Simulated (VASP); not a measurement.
# ZrTaC2 (R-3m) in VASP: further runs

The runs below take ZrTaC2 through single point, with PBEsol.

Everything below comes from runs of VASP 6.6.1. Logs are shortened: lines on timing, memory, paths and dates and some standing lists are left out, and cuts for length are marked.

## 1. The cell of the first run

The structure is trigonal, space group R-3m (No. 166). The conventional cell has a = 3.121 Å, b = 3.121 Å, c = 15.370 Å, α = 90.00°, β = 90.00°, γ = 120.00°. Zr (site symmetry -3m) has 6 C at 2.25 Å within 3.0 Å. Ta (site symmetry -3m) has 6 C at 2.17 Å within 2.9 Å. Within 3.3 Å of C (site symmetry 3m) lie 3 Ta at 2.17 Å and 3 Zr at 2.25 Å and 12 C at 3.01 to 3.25 Å.

## 2. Single point, PBEsol

File INCAR:

```
  ALGO = Normal
  EDIFF = 1E-6
  ENCUT = 520
  GGA = PS
  ISIF = 2
  ISMEAR = 0
  LASPH = T
  LCHARG = T
  LELF = T
  LREAL = F
  LVHAR = T
  LWAVE = F
  NBANDS = 24
  NELM = 60
  PREC = Accurate
  SIGMA = 0.05
```

File KPOINTS:

```
k-points
0
Gamma
  12 12 12
```

File POSCAR:

```
ZrTaC2
1.0
   -1.5604972068      2.7028604471      0.0000000000
   -3.1209944135      0.0000000000      0.0000000000
   -1.5604972068      0.9009534824      5.1233422899
Zr Ta C
1 1 2
Direct
    0.0000000000      0.0000000000      0.0000000000
    0.5000000000      0.5000000000      0.5000000000
    0.2452767700      0.2452767700      0.2641696900
    0.7547232300      0.7547232300      0.7358303100
```

Potentials or basis: VASP PAW PBE potentials, release 64 (Zr_sv, Ta_pv, C).

Run with:

```
> cat potpaw_PBE.64/Zr_sv/POTCAR potpaw_PBE.64/Ta_pv/POTCAR potpaw_PBE.64/C/POTCAR > POTCAR
> mpirun -np 1 vasp_std > vasp.out
```

OUTCAR:

```text
EDIFF = 1E-6
   ENCUT = 520
   GGA = PS
   ISIF = 2
   ISMEAR = 0
   LASPH = T
   LREAL = F
   NELM = 60
   PREC = Accurate

 ion  position               nearest neighbor table
   1  0.000  0.000  0.000-   4 2.25   3 2.25   3 2.25   4 2.25   3 2.25   4 2.25   2 3.13   2 3.13
                             2 3.13   2 3.13   2 3.13   2 3.13
   2  0.500  0.500  0.500-   3 2.17   4 2.17   4 2.17   3 2.17   3 2.17   4 2.17   1 3.13   1 3.13
                             1 3.13   1 3.13   1 3.13   1 3.13
   3  0.245  0.245  0.264-   2 2.17   2 2.17   2 2.17   1 2.25   1 2.25   1 2.25
   4  0.755  0.755  0.736-   2 2.17   2 2.17   2 2.17   1 2.25   1 2.25   1 2.25

  LATTYP: Found a trigonal (rhomboedric) cell.
 ALAT       =     5.4309764250
 COS(alpha) =     0.8348798206

  Lattice vectors:

 A1 = (  -0.0000000000,  -1.8019069647,   5.1233422899)
 A2 = (   1.5604972067,   0.9009534824,   5.1233422899)
 A3 = (  -1.5604972068,   0.9009534824,   5.1233422899)

Analysis of symmetry for initial positions (statically):
=====================================================================
 Subroutine PRICEL returns:
 Original cell was already a primitive cell.

 Routine SETGRP: Setting up the symmetry group for a
 trigonal (rhombohedral) supercell.

 Subroutine GETGRP returns: Found 12 space group operations
 (whereof 12 operations were pure point group operations)
 out of a pool of 12 trial point group operations.

The static configuration has the point symmetry D_3d.

Analysis of symmetry for dynamics (positions and initial velocities):
=====================================================================
 Subroutine PRICEL returns:
 Original cell was already a primitive cell.

 Routine SETGRP: Setting up the symmetry group for a
 trigonal (rhombohedral) supercell.

 Subroutine GETGRP returns: Found 12 space group operations
 (whereof 12 operations were pure point group operations)
 out of a pool of 12 trial point group operations.

The dynamic configuration has the point symmetry D_3d.

 Subroutine INISYM returns: Found 12 space group operations
 (whereof 12 operations are pure point group operations),
 and found     1 'primitive' translations

----------------------------------------------------------------------------------------

                                     Primitive cell

  volume of cell :      43.2185

  direct lattice vectors                    reciprocal lattice vectors
    -1.560497207  2.702860447  0.000000000     0.000000000  0.369978406 -0.065061695
    -3.120994414  0.000000000  0.000000000    -0.320410698 -0.184989203 -0.065061695
    -1.560497207  0.900953482  5.123342290     0.000000000  0.000000000  0.195185085

  length of vectors
     3.120994413  3.120994414  5.430976425     0.375655487  0.375655487  0.195185085

  position of ions in fractional coordinates (direct lattice)
     0.000000000  0.000000000  0.000000000
     0.500000000  0.500000000  0.500000000
     0.245276770  0.245276770  0.264169690
     0.754723230  0.754723230  0.735830310

  ion indices of the primitive-cell ions
   primitive index   ion index
                 1           1
                 2           2
                 3           3
                 4           4

----------------------------------------------------------------------------------------

 KPOINTS: k-points

Automatic generation of k-mesh.
 Grid dimensions read from file:
 generate k-points for:   12   12   12

 Generating k-lattice:

  Cartesian coordinates                     Fractional coordinates (reciprocal lattice)
     0.000000000  0.030831534 -0.005421808     0.083333333  0.000000000  0.000000000
    -0.026700892 -0.015415767 -0.005421808     0.000000000  0.083333333  0.000000000
     0.000000000  0.000000000  0.016265424     0.000000000  0.000000000  0.083333333

  Length of vectors
     0.031304624  0.031304624  0.016265424

  Shift w.r.t. Gamma in fractional coordinates (k-lattice)
     0.000000000  0.000000000  0.000000000

 Subroutine IBZKPT returns following result:
 ===========================================

 Found    189 irreducible k-points:

 Following reciprocal coordinates:
            Coordinates               Weight
  0.000000  0.000000  0.000000      1.000000
  0.083333  0.000000  0.000000      6.000000
  0.166667  0.000000 -0.000000      6.000000
  0.250000  0.000000  0.000000      6.000000
  0.333333  0.000000 -0.000000      6.000000
  0.416667  0.000000 -0.000000      6.000000
[... 16 lines left out ...]
  0.500000  0.166667  0.000000     12.000000
 -0.416667  0.166667  0.000000     12.000000
 [... further k-points ...]
   k-points           NKPTS =    189   k-points in BZ     NKDIM =    189   number of bands    NBANDS=     24
   number of dos      NEDOS =    301   number of ions     NIONS =      4
   total plane-waves  NPLWV =  23040
   dimension x,y,z NGX =    24 NGY =   24 NGZ =   40
   dimension x,y,z NGXF=    48 NGYF=   48 NGZF=   80
   ions per type =               1   1   2
   NGX,Y,Z   is equivalent  to a cutoff of  12.78, 12.78, 12.24 a.u.
   NGXF,Y,Z  is equivalent  to a cutoff of  25.57, 25.57, 24.49 a.u.
 SYSTEM =  unknown system
   PREC   = accura    normal or accurate (medium, high low for compatibility)
   ISTART =      0    job   : 0-new  1-cont  2-samecut
   ICHARG =      2    charge: 1-file 2-atom 10-const
   ISPIN  =      1    spin polarized calculation?
   LNONCOLLINEAR =      F non collinear calculations
   LSORBIT =      F    spin-orbit coupling
   LASPH  =      T    aspherical Exc in radial PAW
   ENCUT  =  520.0 eV  38.22 Ry    6.18 a.u.   5.80  5.80 10.10*2*pi/ulx,y,z
   NELM   =     60;   NELMIN=  2; NELMDL= -5     # of ELM steps
   EDIFF  = 0.1E-05   stopping-criterion for ELM
   LREAL  =      F    real-space projection
   EDIFFG = 0.1E-04   stopping-criterion for IOM
   NSW    =      0    number of steps for IOM
   IBRION =     -1    ionic relax: 0-MD 1-quasi-New 2-CG
   NFREE  =      0    steps in history (QN), initial steepest desc. (CG)
   ISIF   =      2    stress and relaxation
   ISYM   =      2    0-nonsym 1-usesym 2-fastsym
   POTIM  = 0.5000    time-step for ionic-motion
   TEBEG  =    0.0;   TEEND  =   0.0 temperature during run
   PSTRESS=    0.0 pullay stress
   NELECT =      31.0000    total number of electrons
   NUPDOWN=      -1.0000    fix difference up-down
   EMIN   =  10.00;   EMAX   =-10.00  energy-range for DOS
   EFERMI =   0.00;   METHOD = LEGACY
   ISMEAR =     0;   SIGMA  =   0.05  broadening in eV -4-tet -1-fermi 0-gaus
   EFERMI_NEDOS =   21; number of points for ismear=-14 and -15
   IALGO  =     38    algorithm
   IMIX   =      4    mixing-type and parameters
     AMIX     =   0.40;   BMIX     =  1.00
     AMIX_MAG =   1.60;   BMIX_MAG =  1.00
  volume/ion in A,a.u.               =      10.80        72.91
  Fermi-wavevector in a.u.,A,eV,Ry     =   1.465454  2.769306 29.219249  2.147554
  Thomas-Fermi vector in A             =   2.581309
   LORBIT       =      0    0 simple, 1 ext, 2 COOP (PROOUT), +10 PAW based schemes
   GGA     = PS    functional components
   LHFCALC =     F    Hartree Fock is set to
   AEXX    =    0.0000 exact exchange contribution
   IVDW    =     0    specifies the selected vdW correction
   LEPSILON=     F    determine dielectric tensor
   LRPA    =     F    only Hartree local field effects (RPA)
 non-spin polarized calculation
 Gauss-broadening in eV      SIGMA  =   0.05
  energy-cutoff  :      520.00
  volume of cell :       43.22
 maximum number of plane-waves:      1186
   NGX = 11   NGY = 11   NGZ = 21

 number of electron      31.0000003 magnetization

 Free energy of the ion-electron system (eV)
  ---------------------------------------------------
  ext. energy  EPLUGINS =         0.00000000
  ---------------------------------------------------
  free energy    TOTEN  =       -43.96962051 eV

  energy without entropy =      -43.96812884  energy(sigma->0) =      -43.96887467

 E-fermi :  10.3086     XC(G=0): -13.3247

 val. band max:       10.2889190449   @ k =  -0.0833  -0.1667   0.3333
 cond. band min:      10.3109745252   @ k =   0.0000   0.0000   0.0833
 fundamental gap:      0.0220554802
 Fermi energy:        10.3086138843

 k-point     1 :       0.0000    0.0000    0.0000
  band No.  band energies     occupation
      1     -37.9003      2.00000
      2     -24.5027      2.00000
      3     -24.1569      2.00000
      4     -24.1569      2.00000
      5     -16.3252      2.00000
      6     -15.5773      2.00000
[... 16 lines left out ...]
     23      15.2113      0.00000
     24      16.5201      0.00000

 k-point     2 :       0.0833    0.0000    0.0000
  band No.  band energies     occupation
      1     -37.8903      2.00000
      2     -24.4937      2.00000
      3     -24.2014      2.00000
      4     -24.1668      2.00000
      5     -16.3122      2.00000
      6     -15.6656      2.00000
[... 16 lines left out ...]
     23      15.0054      0.00000
     24      17.3583      0.00000

 k-point     3 :       0.1667    0.0000   -0.0000
  band No.  band energies     occupation
      1     -37.8629      2.00000
      2     -24.4688      2.00000
      3     -24.3209      2.00000
      4     -24.1937      2.00000
      5     -16.2762      2.00000
      6     -15.8996      2.00000
[... 16 lines left out ...]
     23      15.6198      0.00000
     24      18.6684      0.00000

 k-point     4 :       0.2500    0.0000    0.0000
  band No.  band energies     occupation
      1     -37.8250      2.00000
      2     -24.4812      2.00000
      3     -24.4336      2.00000
      4     -24.2302      2.00000
      5     -16.2323      2.00000
      6     -16.1985      2.00000
[... 16 lines left out ...]
     23      17.2404      0.00000
     24      18.0605      0.00000

 k-point     5 :       0.3333    0.0000   -0.0000
  band No.  band energies     occupation
      1     -37.7868      2.00000
      2     -24.6356      2.00000
      3     -24.3997      2.00000
      4     -24.2663      2.00000
      5     -16.4974      2.00000
      6     -16.1726      2.00000
[... 16 lines left out ...]
     23      17.7176      0.00000
     24      18.4260      0.00000

 k-point     6 :       0.4167    0.0000   -0.0000
  band No.  band energies     occupation
      1     -37.7586      2.00000
      2     -24.7463      2.00000
      3     -24.3744      2.00000
      4     -24.2926      2.00000
      5     -16.7024      2.00000
      6     -16.1339      2.00000
[... 16 lines left out ...]
     23      18.6285      0.00000
     24      18.7890      0.00000
[... 379 lines left out ...]
 k-point    21 :       0.3333    0.1667   -0.0000
  band No.  band energies     occupation
      1     -37.8060      2.00000
      2     -24.5292      2.00000
      3     -24.4172      2.00000
      4     -24.2805      2.00000
      5     -16.2901      2.00000
      6     -16.1992      2.00000
[... 16 lines left out ...]
     23      17.1653      0.00000
     24      18.5538      0.00000

 k-point    22 :       0.4167    0.1667   -0.0000
  band No.  band energies     occupation
      1     -37.7728      2.00000
      2     -24.6345      2.00000
      3     -24.3888      2.00000
      4     -24.3413      2.00000
      5     -16.4854      2.00000
      6     -16.1515      2.00000
[... 16 lines left out ...]
     23      17.2748      0.00000
     24      19.1088      0.00000

 k-point    23 :       0.5000    0.1667    0.0000
  band No.  band energies     occupation
      1     -37.7482      2.00000
      2     -24.7081      2.00000
      3     -24.3891      2.00000
      4     -24.3667      2.00000
      5     -16.6235      2.00000
      6     -16.1130      2.00000
[... 16 lines left out ...]
     23      18.5962      0.00000
     24      18.6135      0.00000

 k-point    24 :      -0.4167    0.1667    0.0000
  band No.  band energies     occupation
      1     -37.7392      2.00000
      2     -24.7342      2.00000
      3     -24.4059      2.00000
      4     -24.3599      2.00000
      5     -16.6740      2.00000
      6     -16.0970      2.00000
[... 16 lines left out ...]
     23      17.7612      0.00000
     24      19.4658      0.00000

 [... further k-points ...]

------------------------ aborting loop because EDIFF is reached ----------------------------------------

  FORCE on cell =-STRESS in cart. coord.  units (eV):
  Direction    XX          YY          ZZ          XY          YZ          ZX
  --------------------------------------------------------------------------------------
  -------------------------------------------------------------------------------------
  Total        7.9022005      7.9022005      7.9537308     -0.0000000      0.0000000     -0.0000000
  in kB      292.9467192    292.9467192    294.8570277     -0.0000000      0.0000000     -0.0000000
  external PRESSURE =     293.5834887 kB  Pullay stress =       0.0000000 kB

 VOLUME and BASIS-vectors are now :
 -----------------------------------------------------------------------------
  energy-cutoff  :      520.00
  volume of cell :       43.22
      direct lattice vectors                 reciprocal lattice vectors
    -1.560497207  2.702860447  0.000000000     0.000000000  0.369978406 -0.065061695
    -3.120994414  0.000000000  0.000000000    -0.320410698 -0.184989203 -0.065061695
    -1.560497207  0.900953482  5.123342290     0.000000000  0.000000000  0.195185085

 POSITION                                       TOTAL-FORCE (eV/Angst)
 -----------------------------------------------------------------------------------
      0.00000      0.00000      0.00000        -0.000000      0.000000     -0.000000
     -3.12099      1.80191      2.56167        -0.000000     -0.000000     -0.000000
     -1.56050      0.90095      1.35343         0.000000     -0.000000     -0.258705
     -4.68149      2.70286      3.76991        -0.000000      0.000000      0.258705
 -----------------------------------------------------------------------------------
    total drift:                               -0.000000     -0.000000     -0.000000

  FREE ENERGIE OF THE ION-ELECTRON SYSTEM (eV)
  ---------------------------------------------------
  free  energy   TOTEN  =       -43.9696205061 eV

  energy  without entropy=      -43.9681288373  energy(sigma->0) =      -43.96887467
```

Wall time 67 s (1 thread of AMD EPYC 9R45 (Zen 5), shared host); peak memory 0.29 GiB.

Results:

```yaml
Free_energy: -43.9696 eV
Pressure: 29.4 GPa
Largest_force: 0.259 eV/Å
Band_gap_on_the_k_mesh: zero (an odd number of electrons rules out a gap without spin polarisation)
```

Forces in eV/Å, atoms in the order of the input:
```
Zr   0.000  0.000  0.000
Ta   0.000  0.000  0.000
C    0.000  0.000 -0.259
C    0.000  0.000  0.259
```

Stress tensor (GPa, compression positive):
```
29.29  0.00  0.00
 0.00 29.29  0.00
 0.00  0.00 29.49
```

Caveat: the cell stands under pressure; the PAW data sets were made with another functional, which shifts forces and pressure a little; spin-orbit coupling is left out, which moves the levels of the heavy elements; an odd number of electrons without spin polarisation forces a metal; a magnetic or distorted state may lie lower.

(Part 1 of 2 ends here.)

The gap in the log of VASP goes by the Fermi energy; the results here count the filled bands.